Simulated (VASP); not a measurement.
# LaBi (P-6m2) in VASP: single point with PBE

Aim: the single point of LaBi with PBE.

All numbers are computed with VASP 6.6.1; they aren't measurements. Logs are shortened: lines on timing, memory, paths and dates and some standing lists are left out, and cuts for length are marked.

## (1) The cell of the first run

Symmetry: P-6m2, No. 187, hexagonal system. Conventional cell: a = 3.855 Å, b = 3.855 Å, c = 6.034 Å, α = 90.00°, β = 90.00°, γ = 120.00°. Within 4.9 Å of La (site symmetry -6m2) lie 6 Bi at 3.75 Å and 6 La at 3.85 Å. Bi (site symmetry -6m2) has 6 La at 3.75 Å and 6 Bi at 3.85 Å within 4.9 Å.

The cell was generated, and may not be a known phase.

## (2) Single point, PBE

File INCAR:

```
PREC     = Accurate       # precision mode
ENCUT    = 500            # plane-wave cutoff, eV
EDIFF    = 1E-6           # SCF threshold, eV
ISMEAR   = 0              # smearing method
SIGMA    = 0.1            # smearing width, eV
LREAL    = F              # projectors in reciprocal space
LASPH    = T              # aspherical terms in the spheres
NELM     = 200            # most SCF steps
ALGO     = Normal         # electronic algorithm
ISIF     = 2              # what is computed and relaxed
LWAVE    = F              # write WAVECAR
LCHARG   = F              # write CHGCAR
GGA      = PE             # functional
NBANDS   = 20             # bands
GGA_COMPAT= F            
LMAXMIX  = 6              # l up to which the mixer works
```

File KPOINTS:

```
Automatic mesh
0
Gamma
  6 6 4
```

File POSCAR:

```
LaBi
1.0
    3.8547592500      0.0000000000      0.0000000000
   -1.9273796300      3.3383194400      0.0000000000
    0.0000000000      0.0000000000      6.0338763100
La Bi
1 1
Direct
    0.3333333300      0.6666666700      0.5000000000
    0.0000000000      0.0000000000      0.0000000000
```

Potentials or basis: VASP PAW PBE potentials, release 64 (La, Bi_d).

The run is started by

```
cat potpaw_PBE.64/La/POTCAR potpaw_PBE.64/Bi_d/POTCAR > POTCAR
mpirun -np 1 vasp_std > vasp.out
```

OUTCAR:

```text
PREC = Accurate
   ENCUT = 500
   EDIFF = 1E-6
   ISMEAR = 0
   LREAL = F
   LASPH = T
   NELM = 200
   ISIF = 2
   GGA = PE

 ion  position               nearest neighbor table
   1  0.333  0.667  0.500-   2 3.75   2 3.75   2 3.75   2 3.75   2 3.75   2 3.75
   2  0.000  0.000  0.000-   1 3.75   1 3.75   1 3.75   1 3.75   1 3.75   1 3.75

  LATTYP: Found a hexagonal cell.
 ALAT       =     3.8547592500
 C/A-ratio  =     1.5653056180

  Lattice vectors:

 A1 = (   3.8547592500,   0.0000000000,   0.0000000000)
 A2 = (  -1.9273796300,   3.3383194400,   0.0000000000)
 A3 = (   0.0000000000,   0.0000000000,   6.0338763100)

Analysis of symmetry for initial positions (statically):
=====================================================================
 Subroutine PRICEL returns:
 Original cell was already a primitive cell.

 Routine SETGRP: Setting up the symmetry group for a
 hexagonal supercell.

 Subroutine GETGRP returns: Found 12 space group operations
 (whereof 12 operations were pure point group operations)
 out of a pool of 24 trial point group operations.

The static configuration has the point symmetry D_3h.

Analysis of symmetry for dynamics (positions and initial velocities):
=====================================================================
 Subroutine PRICEL returns:
 Original cell was already a primitive cell.

 Routine SETGRP: Setting up the symmetry group for a
 hexagonal supercell.

 Subroutine GETGRP returns: Found 12 space group operations
 (whereof 12 operations were pure point group operations)
 out of a pool of 24 trial point group operations.

The dynamic configuration has the point symmetry D_3h.

 Subroutine INISYM returns: Found 12 space group operations
 (whereof 12 operations are pure point group operations),
 and found     1 'primitive' translations

----------------------------------------------------------------------------------------

                                     Primitive cell

  volume of cell :      77.6464

  direct lattice vectors                    reciprocal lattice vectors
     3.854759250  0.000000000  0.000000000     0.259419573  0.149775961  0.000000000
    -1.927379630  3.338319440  0.000000000     0.000000000  0.299551921  0.000000000
     0.000000000  0.000000000  6.033876310     0.000000000  0.000000000  0.165730941

  length of vectors
[... 73 lines left out ...]
   LNONCOLLINEAR =      F non collinear calculations
   LSORBIT =      F    spin-orbit coupling
   LASPH  =      T    aspherical Exc in radial PAW
   ENCUT  =  500.0 eV  36.75 Ry    6.06 a.u.   7.03  7.03 11.00*2*pi/ulx,y,z
   NELM   =    200;   NELMIN=  2; NELMDL= -5     # of ELM steps
   EDIFF  = 0.1E-05   stopping-criterion for ELM
   LREAL  =      F    real-space projection
   EDIFFG = 0.1E-04   stopping-criterion for IOM
   NSW    =      0    number of steps for IOM
   IBRION =     -1    ionic relax: 0-MD 1-quasi-New 2-CG
   NFREE  =      0    steps in history (QN), initial steepest desc. (CG)
   ISIF   =      2    stress and relaxation
   ISYM   =      2    0-nonsym 1-usesym 2-fastsym
   POTIM  = 0.5000    time-step for ionic-motion
   TEBEG  =    0.0;   TEEND  =   0.0 temperature during run
   PSTRESS=    0.0 pullay stress
   NELECT =      26.0000    total number of electrons
   NUPDOWN=      -1.0000    fix difference up-down
   EMIN   =  10.00;   EMAX   =-10.00  energy-range for DOS
   EFERMI =   0.00;   METHOD = LEGACY
   ISMEAR =     0;   SIGMA  =   0.10  broadening in eV -4-tet -1-fermi 0-gaus
   EFERMI_NEDOS =   21; number of points for ismear=-14 and -15
   IALGO  =     38    algorithm
   IMIX   =      4    mixing-type and parameters
     AMIX     =   0.40;   BMIX     =  1.00
     AMIX_MAG =   1.60;   BMIX_MAG =  1.00
  volume/ion in A,a.u.               =      38.82       261.99
  Fermi-wavevector in a.u.,A,eV,Ry     =   1.136821  2.148280 17.583653  1.292362
  Thomas-Fermi vector in A             =   2.273526
   LORBIT       =      0    0 simple, 1 ext, 2 COOP (PROOUT), +10 PAW based schemes
   GGA     = PE    functional components
   LHFCALC =     F    Hartree Fock is set to
   AEXX    =    0.0000 exact exchange contribution
   IVDW    =     0    specifies the selected vdW correction
   LEPSILON=     F    determine dielectric tensor
   LRPA    =     F    only Hartree local field effects (RPA)
 non-spin polarized calculation
 Gauss-broadening in eV      SIGMA  =   0.10
  energy-cutoff  :      500.00
  volume of cell :       77.65
 maximum number of plane-waves:      1996
   NGX = 15   NGY = 15   NGZ = 23

 number of electron      26.0000012 magnetization

 Free energy of the ion-electron system (eV)
  ---------------------------------------------------
  ext. energy  EPLUGINS =         0.00000000
  ---------------------------------------------------
  free energy    TOTEN  =        -9.50348356 eV

  energy without entropy =       -9.48301830  energy(sigma->0) =       -9.49325093

 E-fermi :   6.5347     XC(G=0):  -9.3148

 val. band max:        6.5049024955   @ k =   0.1667   0.0000   0.2500
 cond. band min:       6.5348660450   @ k =   0.1667   0.1667   0.2500
 fundamental gap:      0.0299635495
 Fermi energy:         6.5347309417

 k-point     1 :       0.0000    0.0000    0.0000
  band No.  band energies     occupation
      1     -26.6957      2.00000
      2     -16.0705      2.00000
      3     -16.0705      2.00000
      4     -15.9698      2.00000
      5     -15.9698      2.00000
      6     -15.9657      2.00000
[... 472 lines left out ...]
     19       8.0644      0.00000
     20       8.2269      0.00000

------------------------ aborting loop because EDIFF is reached ----------------------------------------

  FORCE on cell =-STRESS in cart. coord.  units (eV):
  Direction    XX          YY          ZZ          XY          YZ          ZX
  --------------------------------------------------------------------------------------
  -------------------------------------------------------------------------------------
  Total       -1.9416592     -1.9416592     -3.9376877      0.0000000     -0.0000000      0.0000000
  in kB      -40.0647127    -40.0647128    -81.2512952      0.0000001     -0.0000000      0.0000000
  external PRESSURE =     -53.7935736 kB  Pullay stress =       0.0000000 kB

 VOLUME and BASIS-vectors are now :
 -----------------------------------------------------------------------------
  energy-cutoff  :      500.00
  volume of cell :       77.65
      direct lattice vectors                 reciprocal lattice vectors
     3.854759250  0.000000000  0.000000000     0.259419573  0.149775961  0.000000000
    -1.927379630  3.338319440  0.000000000     0.000000000  0.299551921  0.000000000
     0.000000000  0.000000000  6.033876310     0.000000000  0.000000000  0.165730941

 POSITION                                       TOTAL-FORCE (eV/Angst)
 -----------------------------------------------------------------------------------
     -0.00000      2.22555      3.01694         0.000000      0.000000      0.000000
      0.00000      0.00000      0.00000        -0.000000     -0.000000      0.000000
 -----------------------------------------------------------------------------------
    total drift:                                0.000026     -0.000015     -0.000000

  FREE ENERGIE OF THE ION-ELECTRON SYSTEM (eV)
  ---------------------------------------------------
  free  energy   TOTEN  =        -9.5034835603 eV

  energy  without entropy=       -9.4830182967  energy(sigma->0) =       -9.49325093
```

OSZICAR:

```text
N       E                     dE             d eps       ncg     rms          rms(c)
DAV:   1     0.272968492540E+03    0.27297E+03   -0.11105E+04   848   0.170E+03
DAV:   2     0.216280753358E+02   -0.25134E+03   -0.24375E+03  1000   0.343E+02
DAV:   3    -0.668077938499E+01   -0.28309E+02   -0.27483E+02   988   0.149E+02
DAV:   4    -0.959098057309E+01   -0.29102E+01   -0.28514E+01  1624   0.386E+01
DAV:   5    -0.973684652675E+01   -0.14587E+00   -0.14564E+00  1236   0.614E+00    0.269E+00
DAV:   6    -0.950943539512E+01    0.22741E+00   -0.25397E+00  1648   0.753E+00    0.135E+00
DAV:   7    -0.949831657181E+01    0.11119E-01   -0.16736E-01  1344   0.215E+00    0.906E-01
DAV:   8    -0.950340531221E+01   -0.50887E-02   -0.67684E-02  1412   0.171E+00    0.202E-01
DAV:   9    -0.950347266129E+01   -0.67349E-04   -0.23420E-03  1276   0.432E-01    0.162E-01
DAV:  10    -0.950350134666E+01   -0.28685E-04   -0.97680E-04  1656   0.253E-01    0.400E-02
DAV:  11    -0.950348405378E+01    0.17293E-04   -0.73041E-05  1536   0.504E-02    0.167E-02
DAV:  12    -0.950348431839E+01   -0.26460E-06   -0.17305E-05  1460   0.421E-02    0.886E-03
DAV:  13    -0.950348356029E+01    0.75810E-06   -0.36516E-06  1336   0.171E-02
   1 F= -.95034836E+01 E0= -.94932509E+01  d E =-.204653E-01
```

stdout:

```text
POSCAR found type information on POSCAR LaBi
 POSCAR found :  2 types and       2 ions
 scaLAPACK will be used
 LDA part: xc-table for (Slater+PW92), standard interpolation
 POSCAR, INCAR and KPOINTS ok, starting setup
 FFT: planning ... GRIDC
 FFT: planning ... GRID_SOFT
 FFT: planning ... GRID
 WAVECAR not read
 entering main loop
```

Run time: 29 s. Hardware: 1 thread of Intel Xeon 8481C, shared host; peak memory 0.21 GiB.

Results:

```yaml
Free_energy: -9.5035 eV
Pressure: -5.4 GPa
Band_gap_on_the_k_mesh: zero (bands 13 and 14 overlap by 1.24 eV)
```

Caveat: the cell stands under tension; spin-orbit coupling is left out, which moves the levels of the heavy elements.

The gap in the log of VASP goes by the Fermi energy; the results here count the filled bands.